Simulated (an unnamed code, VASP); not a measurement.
# Sn: VASP beside the unnamed code

One calculation is typed for both programs; each brings its own data sets. How far apart do they land? The structure shown is the end of the unnamed-code relaxation below.

Main program and level: unnamed code; plane waves, with VASP 6.6.1 beside it; LDA.

**1. Set-up**

The structure is orthorhombic, space group Imma (No. 74). Conventional cell: a = 4.570 Å, b = 4.669 Å, c = 6.411 Å, α = 90.00°, β = 90.00°, γ = 90.00°. Sn has 4 Sn at 2.81 to 2.82 Å nearest.

**2. The unnamed code: relaxation, LDA**

The unnamed code runs on its PAW soft_1 files.

This run makes the geometry at which the two programs are then compared.

File input.yaml:

```yaml
crystal:
  lattice:
    - [0.0340004352, 3.2674639429, 3.221414453]
    - [3.2674639429, 0.0340004352, 3.221414453]
    - [3.3014643781, 3.3014643781, 0.0]
  atoms:
    - { symbol: Sn, position: [0.5010075058, 0.5010075058, 0.4989924942] }
    - { symbol: Sn, position: [0.7489924942, 0.7489924942, 0.7510075058] }
  conventional_axes: [[0, 0, 1], [1, -1, 0], [1, 1, -1]]
kpoints:
  mp_grid: { grid: [12, 12, 12] }
hamiltonian:
  xc: lda
  pseudopotentials: { kind: paw, paw: { folder: soft_1 }, xc_functional: pbe }
scf:
  occupations: { method: methfessel_paxton, width: 0.2 }
output:
  forces: true
  stress: true
  eigenvalues: true
relax:
  adjacent_minimum: "off"
  f_tol: 0.001
  max_steps: 60
  cell: { stress_tol: 0.01, fix: [a, angles] }
```

Command:

```bash
> dft run input.yaml --threads 4 --pin off --max-ram 10240MiB --backend cpu --events-out ev --progress --plain --runs-dir out
```

Numbers of over 12 decimals in the logs are rounded to 6 here.

What it wrote:

```text
Engine: dft, aarch64-unknown-linux-gnu
Pseudopotentials: kind: paw
Pseudopotential: Sn, paw, valence charge 14, recommended cutoff 420 eV (normal), soft_1/Sn.paw
Functional definition: SPW92
  exchange = slater_x
  correlation = pw_c
Crystal: 2 atoms, lattice volume = 68.778 Å³
Basis set: ecut = 420 eV, 1371 PW (Γ)
Bands: 18, of which v1, the nominal top of the filled ones, is band 14 counted from 1 (13 counted from 0)
Symmetry: 8 space group operations
Space group: Imma (ITA 74), of the structure as read, at distance tolerance 4.1e-5 Å
k-points: 280 of 1728
Non-local potential: Sn, projectors of the file, l = 0: 2, l = 1: 2, l = 2: 2, l = 3: 1
PAW form: soft (Blöchl's): semilocal exchange-correlation on the pseudo side does not see the compensation charge
PAW frozen core: Sn, regenerated for the run's functional, and the local potential with it (the file was generated under x = pbe(κ = 0.804, μ = 0.219515), c = pbe(β = 0.066725))
PAW one-centre angular grid: Sn, 590 points (default); XC on 64 Gauss nodes
Initial density: superposition of atomic densities (chi_scale 0.1, normalization cell)
Initial wavefunctions: pseudopotential atomic-orbital guess
Functional: x = slater, c = lda
SCF iter   1: F=—  HF=-11759.270885 eV  |F-HF|=—  |Δ(HF+E_count)|=         —  Δρ=2.22e-2  dr2=3.81e-1  ethr=3.10e-3  ⟨swp⟩=5.6  Hψ=26035  notcnv=0
preconditioner: auto → Kerker (q_TF=auto, 2.349 Å⁻¹)  [metal: Δε(μ)=0.049 eV  Ē_g=19.909 eV  σ=0.200 eV  W_gap=0.20  n_scr=14 (ndim 8)  ℏωp=23.7 eV  f_vac=0.006  D(μ)=0.17/eV (n_scr^D=0)]
SCF iter   2: F=—  HF=-11759.195249 eV  |F-HF|=—  |Δ(HF+E_count)|=   7.56e-2  S|Δr|=    0.00e0  Δρ=1.41e-2  dr2=1.79e-1  ethr=1.36e-3  ⟨swp⟩=1.0  Hψ=7280  notcnv=0
SCF iter   3: F=—  HF=-11759.145830 eV  |F-HF|=—  |Δ(HF+E_count)|=   4.94e-2  S|Δr|=    0.00e0  Δρ=3.08e-3  dr2=1.75e-2  ethr=6.40e-4  ⟨swp⟩=1.3  Hψ=5390  notcnv=0
SCF iter   4: F=—  HF=-11759.143351 eV  |F-HF|=—  |Δ(HF+E_count)|=   2.48e-3  S|Δr|=    0.00e0  Δρ=1.55e-3  dr2=3.02e-3  ethr=6.25e-5  ⟨swp⟩=2.0  Hψ=6118  notcnv=0
SCF iter   5: F=—  HF=-11759.143522 eV  |F-HF|=—  |Δ(HF+E_count)|=   1.71e-4  S|Δr|=    0.00e0  Δρ=2.64e-4  dr2=5.69e-5  ethr=1.08e-5  ⟨swp⟩=2.0  Hψ=6164  notcnv=0
SCF iter   6: F=—  HF=-11759.143542 eV  |F-HF|=—  |Δ(HF+E_count)|=   1.99e-5  S|Δr|=    0.00e0  Δρ=5.12e-5  dr2=1.51e-6  ethr=2.03e-7  ⟨swp⟩=2.0  Hψ=6184  notcnv=0
SCF iter   7: F=-11759.143544 eV  HF=-11759.143544 eV  |F-HF|=5.97e-8  |Δ(HF+E_count)|=   1.88e-6  S|Δr|=    0.00e0  Δρ=9.32e-6  dr2=5.54e-8  ethr=3.57e-10  ⟨swp⟩=5.8  Hψ=29073  notcnv=0
SCF 1 converged in 7 iterations: F = -11759.143544 eV  dr2 = 5.54e-8
  greatest PAW one-centre occupation: 0.992 electrons in one spin orbital (limit 2), on the Sn atom at site 1 (counted from 0), in its partial waves of l = 2
relax step   1: F+E_penalty+E_count = -11759.14354384 eV  Δ(F+E_penalty+E_count) = +0.000e0 eV  max|allowed force component| = 7.962e-2 eV/Å  Δτ_max = 0.0000 Å  P = -0.607 GPa  Ω = 68.778 Å³  fix = [a, alpha, beta, gamma]  reactions: a -1.521 GPa  (7 SCF iters, dr2 threshold 1.00e-7 eV, accepted)
[...]
relax step   2: F+E_penalty+E_count = -11759.14332881 eV  Δ(F+E_penalty+E_count) = +2.150e-4 eV  max|allowed force component| = 1.216e-1 eV/Å  Δτ_max = 0.0154 Å  P = -0.292 GPa  Ω = 68.237 Å³  energy of the carried Pulay correction = +2.454e-5 eV  fix = [a, alpha, beta, gamma]  (5 SCF iters, dr2 threshold 2.00e-7 eV, rejected (line search))
[...]
relax step   3: F+E_penalty+E_count = -11759.14430937 eV  Δ(F+E_penalty+E_count) = -7.655e-4 eV  max|allowed force component| = 7.097e-3 eV/Å  Δτ_max = 0.0056 Å  P = -0.472 GPa  Ω = 68.541 Å³  energy of the carried Pulay correction = +1.074e-5 eV  fix = [a, alpha, beta, gamma]  reactions: a -1.236 GPa  (9 SCF iters, accepted)
[...]
relax step   4: F+E_penalty+E_count = -11759.14438565 eV  Δ(F+E_penalty+E_count) = -7.627e-5 eV  max|allowed force component| = 1.130e-3 eV/Å  Δτ_max = 0.0005 Å  P = -0.387 GPa  Ω = 68.403 Å³  energy of the carried Pulay correction = +1.700e-5 eV  fix = [a, alpha, beta, gamma]  reactions: a -1.146 GPa  (4 SCF iters, dr2 threshold 4.78e-8 eV, accepted)
[...]
relax step   5: F+E_penalty+E_count = -11759.14438630 eV  Δ(F+E_penalty+E_count) = -6.572e-7 eV  max|allowed force component| = 9.437e-5 eV/Å  Δτ_max = 0.0001 Å  P = -0.382 GPa  Ω = 68.395 Å³  energy of the carried Pulay correction = +1.737e-5 eV  fix = [a, alpha, beta, gamma]  reactions: a -1.145 GPa  (5 SCF iters, dr2 threshold 7.99e-11 eV, accepted)
[...]
relax step   6: F+E_penalty+E_count = -11759.14436953 eV  Δ(F+E_penalty+E_count) = +1.677e-5 eV  max|allowed force component| = 9.455e-5 eV/Å  Δτ_max = 0.0000 Å  P = -0.382 GPa  Ω = 68.395 Å³  fix = [a, alpha, beta, gamma]  reactions: a -1.145 GPa  stress off target by 8.60e-4 GPa on what of the cell is left free  SCF on the basis re-selected at this cell (its energy is not comparable with the rows above)  (5 SCF iters)
basis re-selected at this cell: Δ(F+E_penalty+E_count) = +1.677e-5 eV, ΔP = -0.000 GPa vs the last step (what re-selecting the basis moved, of the pressure what is left beyond the Pulay correction that the steps carried, after the strain that the cell walked since its last selection, with what the two solves' SCF thresholds leave and, on support functions, any second-order correction that the steps lacked; it is no m [...]
SCF converged after 5 iterations
Stability not checked: this state was not tested for a lower state beside it, because cold or Methfessel-Paxton smearing, or corrected tetrahedra, fill the levels in a way that the test cannot read (fill_not_monotonic; see scf.lower_state_search)
Free energy (F): -11759.144370 eV
Harris-Foulkes:  -11759.144370 eV  (|F-HF|=0.00e0)
Internal energy: -11759.144202 eV  (E = F + TS)
E sigma→0 (E₀):  -11759.144328 eV
Entropy (-TS):   -0.000167 eV (-0.084 meV/atom)
Fermi energy:    7.515664 eV
--- Per-component energies (eV) ---
  E_band       = -254.938691
  E_kinetic    = 339.044677
  E_local      = -2630.406276  (includes V_loc(G=0)·N_el)
  E_nonlocal   = 298.970481
  E_hartree    = 1275.858784
  E_xc         = -249.965611
  E_vxc        = -162.250325  (∫ρ·V_xc dr)
  E_paw        = -8451.309179  (= ΣΔE_a)
  E_vpaw       = -652.015369  (= ΣTr[D̂ρ^β])
  E_aug_tail   = 0.000546  (compensation charges beyond the density's cutoff)
  E_ewald      = -2342.187406
  E_core_change = 0.849782  (= ΣΔE_core)
  E_smearing   = -0.000167  (= −TS)
  E_closure    = -0.000000  (closes the sum)
  Σ components = -11759.144370   (vs F -11759.144370, Δ=0.00e0)
--- Forces (eV/Å), atoms counted from 1 ---
  atom   1  Sn    -0.00000000    -0.00000000    -0.00009455
  atom   2  Sn     0.00000000     0.00000000     0.00009455
  max |Σ_I F_I| component: 1.73e-18 eV/Å
--- Stress (GPa, compression-positive) ---
       -0.573009      -0.572230       0.000000
       -0.572230      -0.573009      -0.000000
        0.000000      -0.000000      -0.000860
  P = ⅓ Tr σ = -0.3823 GPa (-3.823 kbar)
--- Band table (eV; the first three rows and the last of 280) ---
  k-point 0: bands = [... 10 lower, -3.1223, 6.6615, 7.4968, 7.6728, 7.7015, 9.6483, 9.6558, 9.7768]
  k-point 1: bands = [... 10 lower, -3.0563, 5.8203, 7.4993, 7.5300, 7.9801, 9.7978, 9.9511, 9.9569]
  k-point 2: bands = [... 10 lower, -2.8610, 4.5861, 7.2158, 7.2232, 8.0401, 10.1824, 10.3145, 10.8164]
  k-point 279: bands = [... 10 lower, -0.0317, 0.0352, 4.9128, 5.1201, 8.0760, 8.3698, 15.1257, 15.2558]
--- Relaxed structure (5 steps of the walk, 4 accepted, 1 SCFs on fresh bases) ---
  F+E_penalty+E_count = -11759.14436953 eV   max|allowed force component| = 9.455e-5 eV/Å   (the final SCF, on the basis selected at the relaxed cell)
  cell:  # Å, volume = 68.3946 Å³
    - [0.034971, 3.266493, 3.205370]
    - [3.266493, 0.034971, 3.205370]
    - [3.3014643781, 3.3014643781, 0.0]
  atoms:
    - { symbol: Sn, position: [0.501954, 0.501954, 0.498046] }
    - { symbol: Sn, position: [0.748046, 0.748046, 0.751954] }
```

The job ended after 30 s (4 threads of Arm Neoverse V1, shared host; peak memory 0.57 GiB).

**3. VASP: single point, LDA**

The same cell, functional (in two slightly different forms), mesh and smearing now go to VASP, with its own data sets.

Lines of VASP's logs that name or quote its potential files are left out.

File INCAR:

```
SYSTEM = Sn
PREC = Accurate
ENCUT = 500
EDIFF = 1E-06
NELM = 120
ISMEAR = 1
SIGMA = 0.2
LREAL = .FALSE.
ALGO = Normal
GGA = PW92
NBANDS = 20
LORBIT = 11
LWAVE = .FALSE.
LCHARG = .FALSE.
ISIF = 2
LASPH = .TRUE.
GGA_COMPAT = .FALSE.
KPAR = 2
```

File POSCAR:

```
Sn
1.0
    0.0349711333      3.2664932448      3.2053704295
    3.2664932448      0.0349711333      3.2053704295
    3.3014643781      3.3014643781      0.0000000000
Sn
2
Direct
    0.5019535068      0.5019535068      0.4980464932
    0.7480464932      0.7480464932      0.7519535068
```

File KPOINTS:

```
Automatic mesh
0
Gamma
12 12 12
0 0 0
```

PAW data sets: Sn_d (LDA family, release 64).

Command:

```bash
> mpirun -np 2 vasp_std
```

What it wrote:

```text
[banner, memory and clock lines left out]
running    2 mpi-ranks, on    1 nodes
 distrk:  each k-point on    1 cores,    2 groups
 distr:  one band on    1 cores,    1 groups

 POSCAR found type information on POSCAR Sn
 POSCAR found :  1 types and       2 ions
|                                                                             |
|               ----> ADVICE to this user running VASP <----                  |
|                                                                             |
|     You enforced a specific xc type in the INCAR file but a different       |
|     [... a line on the potential file left out ...]
|     I HOPE YOU KNOW WHAT YOU ARE DOING!                                     |
|                                                                             |

 LDA part: xc-table for (Slater(with rela. corr.)+PW92), standard interpolation
 POSCAR, INCAR and KPOINTS ok, starting setup
 FFT: planning ... GRIDC
 FFT: planning ... GRID_SOFT
 FFT: planning ... GRID
 WAVECAR not read
 entering main loop
       N       E                     dE             d eps       ncg     rms          rms(c)
DAV:   1     0.223268445776E+03    0.22327E+03   -0.14796E+04 11272   0.199E+03
DAV:   2     0.149600606471E+02   -0.20831E+03   -0.20443E+03 11244   0.442E+02
DAV:   3    -0.827128543080E+01   -0.23231E+02   -0.23076E+02 12764   0.144E+02
DAV:   4    -0.902835573781E+01   -0.75707E+00   -0.75664E+00 12764   0.294E+01
DAV:   5    -0.905466078432E+01   -0.26305E-01   -0.26304E-01 15260   0.537E+00    0.329E+00
DAV:   6    -0.897013236491E+01    0.84528E-01   -0.42132E-02 13944   0.223E+00    0.185E+00
DAV:   7    -0.892838660704E+01    0.41746E-01   -0.61831E-02 11628   0.223E+00    0.146E-01
DAV:   8    -0.892894517063E+01   -0.55856E-03   -0.53378E-03 12904   0.825E-01    0.527E-02
DAV:   9    -0.892902722624E+01   -0.82056E-04   -0.18437E-04 14756   0.102E-01    0.158E-02
DAV:  10    -0.892902829916E+01   -0.10729E-05   -0.15285E-05 14484   0.442E-02    0.373E-03
DAV:  11    -0.892902863759E+01   -0.33843E-06   -0.12783E-06  9852   0.775E-03
   1 F= -.89290286E+01 E0= -.89289683E+01  d E =-.181103E-03
```

From OUTCAR (step 3):

```text
ion  position               nearest neighbor table
   1  0.502  0.502  0.498-   2 2.81   2 2.81   2 2.82   2 2.82
   2  0.748  0.748  0.752-   1 2.81   1 2.81   1 2.82   1 2.82

  LATTYP: Found a body centered orthorhombic cell.
 ALAT       =     4.5700623972
 B/A-ratio  =     1.0216437531
 C/A-ratio  =     1.4027687812

 Subroutine GETGRP returns: Found  8 space group operations
 (whereof  4 operations were pure point group operations)

The static configuration has the point symmetry C_2v.
 The point group associated with its full space group is D_2h.

 Found    280 irreducible k-points:

   k-points           NKPTS =    280   k-points in BZ     NKDIM =    280   number of bands    NBANDS=     20

   dimension x,y,z NGX =    36 NGY =   36 NGZ =   36
   dimension x,y,z NGXF=    72 NGYF=   72 NGZF=   72

   ENCUT  =  500.0 eV  36.75 Ry    6.06 a.u.   8.34  8.34  8.51*2*pi/ulx,y,z

   NELECT =      28.0000    total number of electrons

 k-points in reciprocal lattice and weights: Automatic mesh
   0.00000000  0.00000000  0.00000000       0.001
   0.08333333  0.00000000  0.00000000       0.002
   0.16666667 -0.00000000  0.00000000       0.002
   0.25000000  0.00000000  0.00000000       0.002
   0.33333333  0.00000000  0.00000000       0.002
   0.41666667  0.00000000  0.00000000       0.002
   0.50000000  0.00000000  0.00000000       0.001
   0.08333333  0.08333333  0.00000000       0.001
   0.16666667  0.08333333  0.00000000       0.002
[...]
0.25000000  0.25000000  0.50000000       0.001
  -0.25000000  0.25000000  0.50000000       0.001

 average (electrostatic) potential at core
       1-101.4139       2-101.4139

 E-fermi :   5.3478

 k-point     1 :       0.0000    0.0000    0.0000
  band No.  band energies     occupation
    ...
      9     -15.8792      2.00000
     10     -15.8749      2.00000
     11      -5.2789      2.00000
     12       4.5422      2.00000
     13       5.3204      1.22982
     14       5.4971      0.04975
     15       5.5255     -0.01862
     16       7.4707     -0.00000
     17       7.4780     -0.00000
     18       7.5989     -0.00000
    ...

 k-point     2 :       0.0833    0.0000    0.0000
  band No.  band energies     occupation
    ...
     10     -15.8635      2.00000
     11      -5.2105      2.00000
     12       3.7610      2.00000
     13       5.1787      2.00150
     14       5.3673      0.83576
     15       5.8060     -0.00560
     16       7.6588     -0.00000
     17       7.6964     -0.00000
     18       7.8388     -0.00000
     19      10.6250      0.00000
    ...

 k-point     3 :       0.1667   -0.0000    0.0000
  band No.  band energies     occupation
    ...
     10     -15.8492      2.00000
     11      -5.0081      2.00000
     12       2.5391      2.00000
     13       4.8746      2.00413
     14       5.0594      2.06028
     15       5.7755     -0.00996
     16       8.0405     -0.00000
     17       8.0898     -0.00000
     18       8.6776     -0.00000
     19      11.4068      0.00000
    ...

  Total       -0.2437047     -0.2437047      0.0021620     -0.2449555      0.0000000      0.0000000
  in kB       -5.7089005     -5.7089005      0.0506450     -5.7382018      0.0000000      0.0000000
  external PRESSURE =      -3.7890520 kB  Pullay stress =       0.0000000 kB

  energy-cutoff  :      500.00
  volume of cell :       68.39
      direct lattice vectors                 reciprocal lattice vectors
     0.034971133  3.266493245  3.205370429    -0.154725848  0.154725848  0.155988211
     3.266493245  0.034971133  3.205370429     0.154725848 -0.154725848  0.155988211
     3.301464378  3.301464378  0.000000000     0.151447946  0.151447946 -0.155988211

 POSITION                                       TOTAL-FORCE (eV/Angst)
 -----------------------------------------------------------------------------------
      3.30146      3.30146      3.21789        -0.000000     -0.000000     -0.000246
      4.95220      4.95220      4.79553         0.000000      0.000000      0.000246
 -----------------------------------------------------------------------------------
    total drift:                               -0.000000      0.000000      0.000000

  FREE ENERGIE OF THE ION-ELECTRON SYSTEM (eV)
  ---------------------------------------------------
  free  energy   TOTEN  =        -8.9290286376 eV

  energy  without entropy=       -8.9288475349  energy(sigma->0) =       -8.92896827

 total charge
# of ion       s       p       d       tot
------------------------------------------
    1        1.179   1.215   9.967  12.361
    2        1.179   1.215   9.967  12.361
--------------------------------------------------
tot          2.358   2.430  19.934  24.722

[... 3 further parts left out ...]
```

The run ends at a pressure of -0.38 GPa, with forces up to 2.5e-4 eV/Å.

**4. Comparison**

Known differences besides the potentials themselves: the cutoff is 420 eV in the unnamed code and 500 eV in VASP; VASP's log shows a relativistic correction to its local exchange, the unnamed code's none; the unnamed code's pressure holds a Pulay correction, VASP's none. Total energies have different zeros and are not compared.

Compared:

```
      quantity  unnamed  VASP  difference
pressure (GPa)   -0.38  -0.38        0.00
```

**5. Outcome**

```yaml
difference_in_pressure_single_point_lda: -0.0034 GPa
```

The difference in pressure is -0.0034 GPa (single point, LDA), within the 1 GPa picked in this series as the mark of a large difference. How closely two codes agree says nothing of how well the functional describes the real material.

[Lines on the potential files, build, host, timing and source positions are cut from VASP's logs without a mark.]

[Logs are printed without paths, hosts, clocks, repeated set-up lines and the standing remarks that a program may print on its own settings, such as how far it seeks lower states.]

[Hosts, paths, dates, database ids (printed as entryN), source tags and the programs' standing remarks are cut or masked in the printed files.]

[VASP runs that did not converge can be left out without a line of their own.]
